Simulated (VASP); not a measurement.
The system is CsMg3.

```
CELL_PARAMETERS angstrom
3.75260 0.00000 0.00000
0.00000 4.90076 0.00000
0.00000 0.00000 8.43452
ATOMIC_POSITIONS crystal
Cs 0.50000 0.00000 0.13759
Mg 0.50000 0.50000 0.74904
Mg 0.00000 0.50000 0.44918
Mg 0.00000 0.00000 0.66419
```

The cell comes from a database or a generator and needn't be the stable form of this composition.

```yaml
Program: VASP 6.6.1
Task: relaxation of cell and atoms
Functional: PBEsol
Potentials_or_basis: VASP PAW PBE potentials, release 64 (Cs_sv, Mg)
Cutoff: 600 eV
k_mesh: 5 × 5 × 3
Occupations: fermi-dirac, width 0.05 eV
Spin: no spin polarisation
```

At the start: pressure -0.7 GPa; volume 38.78 Å³/atom.

Problem. How do energy, volume and symmetry change on relaxing?

Solution. Over 17 steps the energy falls by 16.5 meV/atom and the volume is 35.96 Å³/atom (-7.3 %); space group Pmm2 (No. 25, to 0.05 Å).

The path:
```csv
step,energy change (eV),largest force (eV/Å),pressure (GPa),volume (Å³)
1,0.0000,0.0853,-0.66,155.12
2,-0.0302,0.0601,-0.42,151.52
3,-0.0521,0.0890,0.01,146.33
4,-0.0526,0.1090,0.12,145.22
5,-0.0526,0.1054,0.10,145.41
6,-0.0549,0.0819,0.01,145.81
7,-0.0562,0.0339,-0.17,146.65
8,-0.0563,0.0444,-0.13,146.46
9,-0.0583,0.0303,-0.11,145.87
10,-0.0623,0.0455,-0.03,144.07
11,-0.0564,0.0865,0.20,140.37
12,-0.0630,0.0537,0.02,143.37
13,-0.0630,0.0574,0.03,143.11
14,-0.0643,0.0543,0.02,142.98
15,-0.0646,0.0544,0.02,142.89
16,-0.0653,0.0384,0.00,143.20
17,-0.0660,0.0073,-0.05,143.84
```

Final structure:
```
CELL_PARAMETERS angstrom
3.57210 0.00000 0.00000
0.00000 5.08488 0.00000
0.00000 0.00000 7.91921
ATOMIC_POSITIONS crystal
Cs 0.50000 0.00000 0.13728
Mg 0.50000 0.50000 0.75658
Mg 0.00000 0.50000 0.44524
Mg 0.00000 0.00000 0.66090
```

Caveat: the PAW data sets were made with another functional, which shifts forces and pressure a little.

The PBEsol cell relaxation behind this (4 atoms in its input) took 3 min (wall time) on one MPI rank of Intel Xeon 6975P-C (Granite Rapids). Launch command: `mpirun -np 1 vasp_std > vasp.out`. The host was shared with other jobs, which can slow a run.
